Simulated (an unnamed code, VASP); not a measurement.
## Al16H47 (V_H): VASP beside the unnamed code

One calculation is typed for both programs; each brings its own data sets. How far apart do they land? The cell is taken from a series of runs on this material, whose earlier steps may have relaxed, scaled, displaced or heated it; both programs get it as it stands.

Method: plane waves, with VASP 6.6.1 beside it; HSE06 form with 15 % exact exchange, in the unnamed code.

In doubt: a hybrid run on one k-point (step 3), which bears on gaps, levels and energies.

### Step 1. Set-up

The cell holds 63 atoms: 16 Al and 47 H. Cell: a = 9.317 Å, b = 9.317 Å, c = 9.317 Å, α = 55.6°, β = 55.6°, γ = 55.6°. It derives from AlH3 (AlH3 (R-3c)). Nearest the centre at fractional (0.375, 0.559, 0.691): Al16 at 1.38 Å, Al7 at 1.39 Å, H33 at 2.38 Å, H36 at 2.39 Å, H57 at 2.42 Å, H35 at 2.42 Å, H25 at 2.43 Å, H38 at 2.45 Å. The cell carries charge −1.

Structure file:

```
Al H
1.0
     4.34545    2.50885    7.85045
    -4.34545    2.50885    7.85045
     0.00000   -5.01770    7.85045
Al H
16 47
Direct
  0.24983 0.25066 0.25063
  0.00611 0.99456 0.99451
  0.25148 0.24887 0.75002
  0.00314 0.99952 0.49909
  0.24931 0.75033 0.25355
  0.99883 0.50176 0.00100
  0.27253 0.71416 0.74173
  0.99973 0.50117 0.49978
  0.74355 0.25647 0.25633
  0.49999 0.00019 0.00022
  0.75092 0.24989 0.74907
  0.50059 0.99726 0.50045
  0.74665 0.75166 0.25139
  0.49834 0.50079 0.00202
  0.75009 0.75103 0.74967
  0.47723 0.50914 0.53683
  0.20004 0.37494 0.05116
  0.37491 0.05106 0.19980
  0.45023 0.29917 0.12803
  0.12550 0.45170 0.29882
  0.30005 0.12557 0.44955
  0.04903 0.20294 0.37337
  0.19950 0.37762 0.55018
  0.37108 0.04948 0.70038
  0.44884 0.29688 0.63219
  0.12350 0.44811 0.80279
  0.29961 0.12284 0.95164
  0.05355 0.19682 0.87114
  0.20138 0.87138 0.05262
  0.37885 0.55034 0.20146
  0.44984 0.80124 0.12527
  0.11818 0.95628 0.29530
  0.29282 0.63003 0.45223
  0.04755 0.70140 0.37446
  0.19969 0.88041 0.54503
  0.45718 0.79856 0.62068
  0.13432 0.92657 0.80560
  0.30098 0.61862 0.95401
  0.04962 0.69703 0.87811
  0.69628 0.37965 0.05399
  0.87484 0.06034 0.19059
  0.94630 0.30397 0.12682
  0.61532 0.44539 0.32415
  0.80154 0.12316 0.45219
  0.54834 0.19825 0.37945
  0.70018 0.37269 0.55379
  0.87695 0.04933 0.70044
  0.95196 0.30052 0.62397
  0.62624 0.44807 0.80275
  0.80344 0.12411 0.94687
  0.54975 0.19967 0.87594
  0.70079 0.87736 0.04797
  0.87283 0.55031 0.20162
  0.94821 0.79867 0.12772
  0.63165 0.95547 0.29449
  0.79933 0.62474 0.45106
  0.55011 0.70571 0.37044
  0.70235 0.87634 0.54939
  0.87490 0.55038 0.70044
  0.95046 0.79984 0.62606
  0.62433 0.95198 0.79919
  0.79780 0.62682 0.95037
  0.55032 0.70063 0.87323
```

### Step 2. VASP: single point, HSE06 form with 15 % exact exchange

With cell and atoms fixed, the geometry can't cause a difference; cores, projectors, grids and the points listed under the comparison can.

Lines of VASP's logs that name or quote its potential files are left out.

The run reads the wave functions of an earlier VASP run, which isn't shown here.

INCAR

```
SYSTEM = Al16H47
PREC = Accurate
ENCUT = 400
EDIFF = 1E-06
NELM = 100
ISMEAR = -1
SIGMA = 0.01
LREAL = Auto
ALGO = Normal
LHFCALC = .TRUE.
AEXX = 0.15
GGA = PE
HFSCREEN = 0.208
LASPH = .TRUE.
NELECT = 96
NBANDS = 92
PRECFOCK = Fast
LORBIT = 11
LWAVE = .FALSE.
LCHARG = .FALSE.
ISIF = 2
```

POSCAR

```
Al16H47
1.0
    4.3454532911      2.5088486609      7.8504545064
   -4.3454532911      2.5088486609      7.8504545064
    0.0000000000     -5.0176972212      7.8504545385
Al H
16 47
Direct
    0.2498300000      0.2506600000      0.2506300000
    0.0061100000      0.9945600000      0.9945100000
    0.2514800000      0.2488700000      0.7500200000
    0.0031400000      0.9995200000      0.4990900000
    0.2493100000      0.7503300000      0.2535500000
    0.9988300000      0.5017600000      0.0010000000
    0.2725300000      0.7141600000      0.7417300000
    0.9997300000      0.5011700000      0.4997800000
    0.7435500000      0.2564700000      0.2563300000
    0.4999900000      0.0001900000      0.0002200000
    0.7509200000      0.2498900000      0.7490700000
    0.5005900000      0.9972600000      0.5004500000
    0.7466500000      0.7516600000      0.2513900000
    0.4983400000      0.5007900000      0.0020200000
    0.7500900000      0.7510300000      0.7496700000
    0.4772300000      0.5091400000      0.5368300000
    0.2000400000      0.3749400000      0.0511600000
    0.3749100000      0.0510600000      0.1998000000
    0.4502300000      0.2991700000      0.1280300000
    0.1255000000      0.4517000000      0.2988200000
    0.3000500000      0.1255700000      0.4495500000
    0.0490300000      0.2029400000      0.3733700000
    0.1995000000      0.3776200000      0.5501800000
    0.3710800000      0.0494800000      0.7003800000
    0.4488400000      0.2968800000      0.6321900000
    0.1235000000      0.4481100000      0.8027900000
    0.2996100000      0.1228400000      0.9516400000
    0.0535500000      0.1968200000      0.8711400000
    0.2013800000      0.8713800000      0.0526200000
    0.3788500000      0.5503400000      0.2014600000
    0.4498400000      0.8012400000      0.1252700000
    0.1181800000      0.9562800000      0.2953000000
    0.2928200000      0.6300300000      0.4522300000
    0.0475500000      0.7014000000      0.3744600000
    0.1996900000      0.8804100000      0.5450300000
    0.4571800000      0.7985600000      0.6206800000
    0.1343200000      0.9265700000      0.8056000000
    0.3009800000      0.6186200000      0.9540100000
    0.0496200000      0.6970300000      0.8781100000
    0.6962800000      0.3796500000      0.0539900000
    0.8748400000      0.0603400000      0.1905900000
    0.9463000000      0.3039700000      0.1268200000
    0.6153200000      0.4453900000      0.3241500000
    0.8015400000      0.1231600000      0.4521900000
    0.5483400000      0.1982500000      0.3794500000
    0.7001800000      0.3726900000      0.5537900000
    0.8769500000      0.0493300000      0.7004400000
    0.9519600000      0.3005200000      0.6239700000
    0.6262400000      0.4480700000      0.8027500000
    0.8034400000      0.1241100000      0.9468700000
    0.5497500000      0.1996700000      0.8759400000
    0.7007900000      0.8773600000      0.0479700000
    0.8728300000      0.5503100000      0.2016200000
    0.9482100000      0.7986700000      0.1277200000
    0.6316500000      0.9554700000      0.2944900000
    0.7993300000      0.6247400000      0.4510600000
    0.5501100000      0.7057100000      0.3704400000
    0.7023500000      0.8763400000      0.5493900000
    0.8749000000      0.5503800000      0.7004400000
    0.9504600000      0.7998400000      0.6260600000
    0.6243300000      0.9519800000      0.7991900000
    0.7978000000      0.6268200000      0.9503700000
    0.5503200000      0.7006300000      0.8732300000
```

KPOINTS

```
Automatic mesh
0
Gamma
1 1 1
0 0 0
```

The projector-augmented-wave data sets are Al and H (PBE family, release 64).

Run with:

```console
$ export OMP_NUM_THREADS=4
$ mpirun -np 1 vasp_gam
```

Numbers of over 12 decimals in the logs are rounded to 6 here.

Log:

```text
[banner, memory and clock lines left out]
running    1 mpi-ranks, on    1 nodes
[...]
Offloading initialized ...    1 GPUs detected
[...]
LDA part: xc-table for (Slater+PW92), standard interpolation
 found WAVECAR, reading the header
 POSCAR, INCAR and KPOINTS ok, starting setup
[...]
reading WAVECAR
 the WAVECAR file was read successfully
 initial charge from wavefunction
 entering main loop
       N       E                     dE             d eps       ncg     rms          rms(c)
DAV:   1    -0.232195181505E+03   -0.23220E+03   -0.22228E+00   256   0.325E+00    0.141E+01
DAV:   2    -0.232204957110E+03   -0.97756E-02   -0.48292E-02   216   0.605E-01    0.903E+00
DAV:   3    -0.232202738151E+03    0.22190E-02   -0.22342E-03   216   0.126E-01    0.550E+00
DAV:   4    -0.232201976863E+03    0.76129E-03   -0.44753E-04   216   0.511E-02    0.331E+00
[...]
DAV:   8    -0.232201634606E+03    0.63374E-05   -0.37284E-06   224   0.436E-03    0.408E-01
DAV:   9    -0.232201633201E+03    0.14054E-05   -0.10910E-06   152   0.252E-03    0.242E-01
DAV:  10    -0.232201633268E+03   -0.66570E-07   -0.60231E-07   128   0.202E-03
   1 F= -.23220163E+03 E0= -.23220163E+03  d E =-.228911E-10
```

Parts of OUTCAR (step 2):

```text
  Total        6.4786001      8.3556959     -5.4944676     -1.6162878      1.2012381      2.0752074
  in kB       20.2132505     26.0697947    -17.1427543     -5.0428224      3.7478664      6.4746528
  external PRESSURE =       9.7134303 kB  Pullay stress =       0.0000000 kB

 POSITION                                       TOTAL-FORCE (eV/Angst)
 -----------------------------------------------------------------------------------
     -0.00361     -0.00193      5.89663         0.003001     -0.003317      0.002967
     -4.29526     -2.47962     15.66307         0.004250      0.009391     -0.002857
      0.01134     -2.50807      9.81597        -0.000028     -0.002009     -0.002172
     -4.32972      0.01124     11.78942         0.001215     -0.000288      0.001502
     -2.17716      1.23571      9.83811         0.001086      0.000059      0.001205
      2.15999      3.75974     11.78816         0.002107     -0.003018     -0.004430
     -1.91908     -1.24632     13.56888         0.010537      0.006633     -0.010685
      2.16647      1.25779     15.70625         0.001171     -0.000001      0.003419
      2.11658      1.22271      9.86292        -0.008720      0.001098      0.001767
      2.17186      1.25377      3.92837         0.001509     -0.003850     -0.002593
      2.17720     -1.24773     13.73735         0.003445     -0.004123      0.006914
     -2.15826      1.24677     15.68756        -0.001265     -0.001195     -0.000687
     -0.02177      2.49763     13.73594         0.000705      0.000888     -0.001092
     -0.01065      2.49653      7.85948         0.000467      0.000115      0.001742
[...]
-----------------------------------------------------------------------------------
    total drift:                               -0.000558      0.000738     -0.009180

  FREE ENERGIE OF THE ION-ELECTRON SYSTEM (eV)
  ---------------------------------------------------
  free  energy   TOTEN  =      -232.2016332676 eV

  energy  without entropy=     -232.2016332676  energy(sigma->0) =     -232.20163327

[... 2 further parts left out ...]
[key lines of the parts left out:]
E-fermi :   2.9660
```

The run ends at a pressure of 0.97 GPa, with forces up to 0.016 eV/Å.

### Step 3. The unnamed code: single point, HSE06 form with 15 % exact exchange

The unnamed code runs on its default PAW (the set named soft_2) files.

The same cell, functional, mesh and smearing now go to the unnamed code.

input.yaml

```yaml
crystal:
  checkpoint: "../qm1.hrelax.run"
  host: checkpoint
total_charge: -1
basis:
  ecutwfc: 420
  xc_grid: 2
hamiltonian:
  xc: { preset: hse06, exx: 0.15 }
kpoints:
  mp_grid: { grid: [1, 1, 1] }
scf:
  occupations: { method: fermi_dirac, width: 0.01 }
  max_iter: 100
output:
  forces: true
  charged_corrections:
    epsilon: [4.97, 4.97, 5.17]
    static_epsilon: [11.61, 11.61, 14.44]
    defect_position: [0.375, 0.55869, 0.69131]
  eigenvalues: true
  eigenstates: { localisation: true }
checkpoint:
  read: "../qm1.hrelax.run"
  write: "../qm1.hyb.run"
  compress: false
  write_wavefunctions: false
  write_every: 100000
```

Run with:

```console
$ dft run input.yaml --threads 32 --pin off --max-ram 131891MiB --backend cuda --events-out ev --progress --plain --runs-dir out
```

Log:

```text
crystal.checkpoint: the structure is that of <dir>, a `relax` run, at its step 4: its result, under {"exchange":"pbe","correlation":"pbe","exx":{"coeff":0.15,"omega":0.207870}} at a charge of -1 e; 63 atoms read, 0 with a starting moment; crystal.structure_sha256 for this input is
exact exchange: scf.exx.singularity resolves to wigner_seitz, which cuts the screened interaction at the faces of the exchange supercell's Wigner-Seitz cell, so that each pair interacts once, at the shortest of its separations (the periodic images that this leaves out come, for a point-like exchange hole, to about 0.025 eV on a filled level). The cut falls within the interaction's reach, and what an exchange supercel
Engine: dft, aarch64-unknown-linux-gnu
Pseudopotentials: kind: paw
Pseudopotential: Al, paw, valence charge 3, recommended cutoff 420 eV (normal), Al.paw
Pseudopotential: H, paw, valence charge 1, recommended cutoff 420 eV (normal), H.paw
Functional definition: unnamed
  parameter a_1 = 0.15
  parameter omega_1 = 0.207870/angstrom
  exchange = pbe_x + (-a_1)*pbe_x_sr(omega_1) + a_1*exact_x_sr(omega_1)
  correlation = pbe_c
device memory: the entry about to start is reckoned to put 3.0 GiB on a device that reports 182.5 GiB free
GPU FFT provider: cuFFT
GPU libraries: cuBLAS 13.8.1, cuFFT 12.4.0, cuSOLVER 12.3.2
GPU matrix products: emulated (plane waves: as basis.precision tells), large ones in fixed point in workspaces of 1.00 GiB
Crystal: 63 atoms, lattice volume = 513.518 Å³
Basis set: ecut = 420 eV, 10017 PW (Γ), exchange–correlation on 128×128×128 points (8 copies of the dense FFT grid, shifted against one another)
Bands: 111, of which v1, the nominal top of the filled ones, is band 48 counted from 1 (47 counted from 0)
Symmetry: 1 space group operations
Space group: P1 (ITA 1), of the structure as read, at distance tolerance 8.0e-5 Å
k-points: 1
Non-local potential: Al, projectors of the file, l = 0: 2, l = 1: 2, l = 2: 1
Non-local potential: H, projectors of the file, l = 0: 2, l = 1: 1
PAW form: soft (Blöchl's): semilocal exchange-correlation on the pseudo side does not see the compensation charge
PAW frozen core: Al, regenerated for the run's functional, and the local potential with it (the file was generated under x = pbe(κ = 0.804, μ = 0.219515), c = pbe(β = 0.066725))
PAW one-centre angular grid: Al, 110 points (default); XC on 64 Gauss nodes
PAW one-centre angular grid: H, 110 points (default); XC on 64 Gauss nodes
Initial density: read from a saved state, or passed on in memory by an earlier SCF of this step, an earlier step, the calling program or the single point that the run made first
Stability of the state it starts from, as read at its close in the unpolarized treatment: not read, because the functional holds exact exchange (a hybrid, or Hartree-Fock), whose exchange loop this test does not read (fock_operator)
Initial wavefunctions: those read from a saved state, or passed on in memory by an earlier step or the calling program
GPU buffer pool allocated for 262144 grid points (all kernels)
GPU transforms: local potential and band sums: pruned to the plane-wave sphere, on 64×64×64
Functional: x = pbe(κ = 0.804, μ = 0.219515) + 0.15 (exact − pbe) at short range (hse, ω = 0.207870 Å⁻¹), c = pbe(β = 0.066725)
Exchange kernel: α = 0.1500, screened, ω = 0.2079 Å⁻¹, Wigner–Seitz truncation, v(0) = 791.9198 eV·Å³, q-mesh 1×1×1, nearest image of the exchange supercell L = 8.69 Å, pair-density grid 32×32×32, without the augmentation charges, whose exchange is taken in its separable form (sized by the pseudopotential files, 48×48×60 at the most)
Frozen-core exchange: fock
iter 1 solved again at ethr=8.07e-12 eV; its pass at ethr=1.00e-1 eV (dr2=7.75e-9 eV) is discarded
SCF iter   1: F=—  HF=-9344.913641 eV  |Δ(HF+E_count)|=         —  Δρ=1.23e-6  dr2=9.08e-9  Hψ=583
preconditioner: auto → none  [insulator: Δε(μ)=1.237 eV  Ē_g=12.323 eV  σ=0.010 eV  W_gap=1.00  n_scr=70 (ndim 8)  ℏωp=16.1 eV  f_vac=0.000  D(μ)=0.00/eV (n_scr^D=0)]
SCF iter   2: F=-9344.913641 eV  HF=-9344.913641 eV  |Δ(HF+E_count)|=   1.25e-9  Δρ=5.91e-7  dr2=1.76e-9  Hψ=164
SCF 1 converged in 2 iterations: F = -9344.913641 eV  dr2 = 1.76e-9
  Residual-converged pass: ⟨swp⟩=2.0  Hψ=159  notcnv=0  max |occ|·‖R‖ = 2.5e-6 eV (tolerance 6.7e-6 eV)  dr2=1.83e-9  dr2_onsite=1.82e-11  max |Δocc| = 0.0e0
  greatest PAW one-centre occupation: 0.404 electrons in one spin orbital (limit 2), on the Al atom at site 24 (counted from 0), in its partial waves of l = 0
hybrid outer 1: dexx = +3.757e-10 eV, tail = 3.62e-9 eV
GPU FFT provider: cuFFT
GPU libraries: cuBLAS 13.8.1, cuFFT 12.4.0, cuSOLVER 12.3.2
GPU matrix products: emulated (plane waves: as basis.precision tells), large ones in fixed point in workspaces of 1.00 GiB
Initial density: handed on by an earlier stage of this run
Initial wavefunctions: those handed on with the density
GPU buffer pool allocated for 262144 grid points (all kernels)
GPU transforms: local potential and band sums: pruned to the plane-wave sphere, on 64×64×64
Exchange kernel: α = 0.1500, screened, ω = 0.2079 Å⁻¹, Wigner–Seitz truncation, v(0) = 791.9198 eV·Å³, q-mesh 1×1×1, nearest image of the exchange supercell L = 8.69 Å, pair-density grid 32×32×32, without the augmentation charges, whose exchange is taken in its separable form (sized by the pseudopotential files, 48×48×60 at the most)
Frozen-core exchange: fock
SCF iter   1: F=—  HF=-9344.913641 eV  |Δ(HF+E_count)|=         —  Δρ=6.27e-7  dr2=2.49e-9  Hψ=324
SCF iter   2: F=-9344.913641 eV  HF=-9344.913641 eV  |Δ(HF+E_count)|=  3.95e-10  Δρ=3.06e-7  dr2=5.26e-10  Hψ=162
SCF 2 converged in 2 iterations: F = -9344.913641 eV  dr2 = 5.26e-10
  Residual-converged pass: ⟨swp⟩=3.0  Hψ=201  notcnv=0  max |occ|·‖R‖ = 2.3e-7 eV (tolerance 2.7e-7 eV)  dr2=5.52e-10  dr2_onsite=5.54e-12  max |Δocc| = 0.0e0
hybrid outer 2: dexx = +6.671e-11 eV, tail = 1.06e-9 eV, Δε = 2.59e-5 eV (about 5.31e-5 eV left of the loop's levels), ΔF = 2.15e-5 eV/Å (tail 1.74e-4)
hybrid SCF converged: 2 outer / 4 inner (+0 warm-up), last move |dexx| = 6.67e-11 eV, tail = 1.06e-9 eV
Stability not checked: this state was not tested for a lower state beside it, because the functional holds exact exchange (a hybrid, or Hartree-Fock), whose exchange loop this test does not read (fock_operator; see scf.lower_state_search)
Free energy (F): -9344.913641 eV
Frozen-core exchange: fock
Harris-Foulkes:  -9344.913641 eV  (|F-HF|=3.82e-11)
Internal energy: -9344.913641 eV  (E = F + TS)
E sigma→0 (E₀):  -9344.913641 eV
Fermi energy:    3.569672 eV
--- Per-component energies (eV) ---
  E_band       = -215.717982
  E_kinetic    = 1065.418314
  E_local      = -657.390190  (includes V_loc(G=0)·N_el)
  E_nonlocal   = 219.840135
  E_hartree    = 170.573351
  E_xc         = -961.134923
  E_vxc        = -921.749034  (∫ρ·V_xc dr)
  E_exx        = -89.386089  (= α·E_x^exact, valence–valence)
  E_paw        = -7535.099011  (= ΣΔE_a)
  E_vpaw       = -84.148973  (= ΣTr[D̂ρ^β])
  E_aug_tail   = -0.062832  (compensation charges beyond the density's cutoff)
  E_ewald      = -1557.238302
  E_core_change = -0.434093  (= ΣΔE_core)
  E_smearing   = -0.000000  (= −TS)
  E_closure    = -0.000000  (closes the sum)
  E_deformation_potential = -10.595668  (in the stress; not in F)
  Σ components = -9344.913641   (vs F -9344.913641, Δ=0.00e0)
--- Forces (eV/Å), atoms counted from 1 ---
  atom   1  Al     0.00314241    -0.00291637     0.00255397
  atom   2  Al     0.00337510     0.00798043    -0.00179566
  atom   3  H      0.00167617     0.00099966    -0.00053599
  atom   4  H     -0.00136937     0.00364074    -0.00087084
  atom   5  H      0.00149650     0.00083277     0.00032462
  atom   6  H     -0.00054987    -0.00045104     0.00226235
  [... 57 more lines of this table ...]
  max |Σ_I F_I| component: 1.59e-5 eV/Å
--- Charged-cell corrections in eV (Makov–Payne, q = -1.000 e, ε = [4.970, 4.970, 5.170] of the electrons, [11.610, 11.610, 14.440] with the ions) ---
  F (periodic)     = -9344.913641  (uncorrected; the corrections below are reported, never added to it)
  E_corr1          = +0.515155  (monopole, q²α_M/2ε̄L, of the cell on which ε is isotropic)
  F Makov-Payne    = n/a  (the rows are of the electrons' constant alone; dft place-levels tells what screens the charge)
  no potential alignment in this run, which stands beside a crystal: run the host's input off dft write-host-input, and read the two finished runs by dft place-levels (neither reads a slab, a wire or a sheet, whose cell leaves a vacuum)
--- Band table (eV) ---
  k-point 0: bands = ["-8.4099", "-6.1751", "-6.1591", "-5.8481", "-5.8392", "-5.7934", "-5.7795", "-5.7274", "-5.7058", "-5.6387", "-5.4622", "-5.2399", "-4.0321", "-4.0206", "-3.8850", "-2.6864", "-
```

The job ended after 2.5 s (1 × NVIDIA GB200 with 32 threads of Arm Neoverse V2, shared host).

Reading the cycles: dr2 is the Hartree energy of the density residual (eV), the measure of convergence; HF is the Harris–Foulkes estimate of the energy, which meets the free energy F at convergence.

### Step 4. Comparison

Known differences besides the potentials themselves: exact exchange at q = 0 is treated differently, which shows on coarse meshes; VASP keeps PBE cores, the unnamed code makes them for the functional; the cutoff is 420 eV in the unnamed code and 400 eV in VASP (PREC = Accurate, projectors in real space); VASP takes a coarser grid for exact exchange (PRECFOCK = Fast). Total energies have different zeros and are not compared.

Compared:

```
              quantity  unnamed  VASP  difference
gap on the k mesh (eV)   1.237  1.246      -0.009
```

The largest component of a force difference here is 8 meV/Å. A gap on the mesh is an upper bound, since the band edges may lie between its points. The cell carries a charge of -1 e against a uniform background, so its pressure also hangs on how the neutralising background is counted, and in a defect's cell a gap may be the spacing between its levels.

### Step 5. Results

| Item | Value |
| --- | --- |
| difference in gap on the k mesh (single point, HSE06 form with 15 % exact exchange) | -0.0092 eV |

What this shows: The difference in gap on the k mesh is -0.0092 eV (single point, HSE06 form with 15 % exact exchange), within the 0.08 eV picked in this series as the mark of a large difference. Such differences can come from data sets, numerical settings and the points named under the comparisons, not from the functional's error against experiment.

[Lines on the potential files, build, host, timing and source positions are cut from VASP's logs without a mark.]

[Logs are printed without paths, hosts, clocks, repeated set-up lines and the standing remarks that a program may print on its own settings, such as how far it seeks lower states.]

[Hosts, paths, dates, database ids (printed as entryN), source tags and the programs' standing remarks are cut or masked in the printed files.]

[VASP runs that did not converge can be left out without a line of their own.]
